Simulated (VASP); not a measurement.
# Settings for Al₃Ag: self-consistent run

Al₃Ag, P1 (no. 1), 32 atoms in the cell. R2SCAN; PAW potentials Ag, Al (PBE set). VASP 6.6.1.

Wanted: energy within 0.5 meV/atom; forces within 0.003 eV/Å.

What the run is for: forces in a large cell; Accuracy asked: tight; Cell repeated: 2 × 2 × 2.

POSCAR:
```
Al3Ag
1.0
    8.1630260000      0.0000000000      0.0000000000
    0.0000000000      8.1630260000      0.0000000000
    0.0000000000      0.0000000000      8.1630260000
Ag Al
8 24
Direct
    0.0018560000     -0.0032780000      0.0001590000
    0.0000800000     -0.0005330000      0.5029280000
    0.0039060000      0.4998760000     -0.0034010000
   -0.0017360000      0.5011820000      0.5015520000
    0.4989010000     -0.0004940000     -0.0081880000
    0.4982110000     -0.0000070000      0.4969700000
    0.5021520000      0.5039010000      0.0036110000
    0.5034850000      0.4985540000      0.5005650000
    0.2495320000      0.2489680000      0.0018110000
    0.2550650000      0.2487890000      0.4998950000
    0.2477630000      0.7454710000      0.0001680000
    0.2493070000      0.7451410000      0.4999340000
    0.7480560000      0.2509320000      0.0006790000
    0.7480380000      0.2490920000      0.4969120000
    0.7552920000      0.7493430000      0.0038190000
[... 4 lines left out ...]
    0.2448630000      0.5016350000      0.7503070000
    0.7446990000     -0.0034170000      0.2498650000
    0.7540890000      0.0067380000      0.7552570000
    0.7500480000      0.4918320000      0.2492000000
    0.7463310000      0.5003330000      0.7542790000
   -0.0037370000      0.2449150000      0.2543740000
   -0.0032990000      0.2479070000      0.7531130000
   -0.0044300000      0.7526110000      0.2481040000
    0.0042300000      0.7514500000      0.7446250000
    0.4966440000      0.2475250000      0.2468640000
    0.4991710000      0.2514270000      0.7493100000
    0.5024040000      0.7486040000      0.2559280000
    0.5002560000      0.7487430000      0.7508250000
```

The series start from Plane-wave cutoff (eV): 290; Projection operators (LREAL): Auto, ROPT -0.00025; Precision mode (PREC): Normal; Parallel layout: defaults; Program: vasp_std; Bands a block (NSIM): NSIM=4; Data layout and linear algebra: defaults. Each series keeps the choices made before it, and each single choice may use up half of a tolerance.

## Plane-wave cutoff (eV)

| Plane-wave cutoff (eV) | Energy less reference (meV/atom) | Forces, largest deviation (eV/Å) | SCF iterations | Time (s) |
|---|---|---|---|---|
| 220 | 34.16 | 0.0452 | 22 | 25 |
| 250 | 1.85 | 0.0502 | 25 | 28 |
| 290 | -3.34 | 0.0115 | 22 | 30 |
| 320 | -2.58 | 0.0096 | 22 | 28 |
| 400 (reference) | 0.00 | 0.0000 | 22 | 30 |

Chosen: 400; the next looser run is off by more than half of the tolerance, so convergence isn't shown beyond this value.

## Projection operators (LREAL)

| Projection operators (LREAL) | Energy less reference (meV/atom) | Forces, largest deviation (eV/Å) | SCF iterations | Time (s) |
|---|---|---|---|---|
| Auto, ROPT -0.005 | -3.61 | 0.0880 | 22 | 28 |
| Auto, ROPT -0.002 | -2.44 | 0.0882 | 22 | 26 |
| Auto, ROPT -0.001 | 0.01 | 0.0289 | 22 | 27 |
| Auto, ROPT -0.0005 | -0.25 | 0.0083 | 22 | 28 |
| Auto, ROPT -0.00025 | -0.27 | 0.0015 | 22 | 30 |
| Auto, ROPT -0.0001 | -0.25 | 0.0018 | 22 | 28 |
| False (reference) | 0.00 | 0.0000 | 22 | 31 |

Chosen: False; the one before it in the list is off by more than half of the tolerance.

## Precision mode (PREC)

| Precision mode (PREC) | Energy less reference (meV/atom) | Forces, largest deviation (eV/Å) | SCF iterations | Time (s) |
|---|---|---|---|---|
| SingleN | 1.20 | 0.0925 | 22 | 29 |
| Normal | 0.18 | 0.0039 | 22 | 31 |
| Accurate (reference) | 0.00 | 0.0000 | 22 | 52 |

Chosen: Accurate; the one before it in the list is off by more than half of the tolerance.

## Parallel layout

| Parallel layout | Energy less reference (meV/atom) | Forces, largest deviation (eV/Å) | SCF iterations | Time (s) |
|---|---|---|---|---|
| defaults | 0.00 | 0.0000 | 22 | 52 |
| NCORE=2 | 0.00 | 0.0001 | 21 | 45 |
| NCORE=4 | 0.00 | 0.0001 | 21 | 41 |
| NCORE=8 | 0.00 | 0.0001 | 21 | 40 |
| NPAR=2 | 0.00 | 0.0001 | 21 | 41 |

Chosen: defaults; no other choice that stays within half of the tolerance saves 30 % of the time.

## Program

| Program | Energy less reference (meV/atom) | Forces, largest deviation (eV/Å) | SCF iterations | Time (s) |
|---|---|---|---|---|
| vasp_std | 0.00 | 0.0000 | 22 | 52 |
| vasp_gam | 0.00 | 0.0002 | 21 | 44 |

Chosen: vasp_std.

## Bands a block (NSIM)

| Bands a block (NSIM) | Energy less reference (meV/atom) | Forces, largest deviation (eV/Å) | SCF iterations | Time (s) |
|---|---|---|---|---|
| NSIM=4 | 0.00 | 0.0000 | 22 | 52 |
| NSIM=1 | 0.00 | 0.0000 | 22 | 52 |
| NSIM=2 | 0.00 | 0.0000 | 22 | 53 |
| NSIM=8 | 0.00 | 0.0001 | 21 | 51 |
| NSIM=16 | 0.00 | 0.0002 | 21 | 49 |

Chosen: NSIM=4.

## Data layout and linear algebra

| Data layout and linear algebra | Energy less reference (meV/atom) | Forces, largest deviation (eV/Å) | SCF iterations | Time (s) |
|---|---|---|---|---|
| defaults | 0.00 | 0.0000 | 22 | 52 |
| LPLANE=False | 0.00 | 0.0000 | 22 | 49 |
| LSCALAPACK=False | 0.00 | 0.0000 | 22 | 49 |
| LSCALU=True | 0.00 | 0.0000 | 22 | 48 |

Chosen: defaults.

The chosen settings are those of the reference run.

## The input

INCAR:
```
METAGGA = R2SCAN ; ISMEAR = 1
SIGMA = 0.1 ; LWAVE = F
LCHARG = F ; ISIF = 2
ISYM = 0 ; PREC = Accurate
LASPH = T ; LREAL = F
ALGO = Normal ; EDIFF = 1E-6
NELM = 120 ; GGA_COMPAT = F
ENCUT = 400 ; LMIXTAU = T
NSIM = 4
```

KPOINTS:
```
k-points
0
Gamma
  1 1 1
```

Commands:
```
cat potpaw_PBE.64/Ag/POTCAR potpaw_PBE.64/Al/POTCAR > POTCAR
mpirun -np 8 vasp_std > vasp.out
```

Limits: Only the k mesh 1 × 1 × 1 was run, so its error is untested.

The chosen input took VASP 6.6.1 52 s on 8 cores (Intel Xeon Platinum 8259CL @ 2.50GHz (Skylake/Cascade Lake)), a shared host.

## An input that fails: Gamma-only program on a mesh of k points

VASP's message: You are using the Gamma-point-only version with more than one k-point or some other non-Gamma k-point.

k mesh: 1 × 1 × 1 becomes 2 × 2 × 2.

Changes against the starting input:
```
- NELM = 120
+ NELM = 94
- vasp_std
+ vasp_gam
(KPOINTS)
-k-points
+Automatic mesh
-  1 1 1
+  2 2 2
+  0 0 0
```
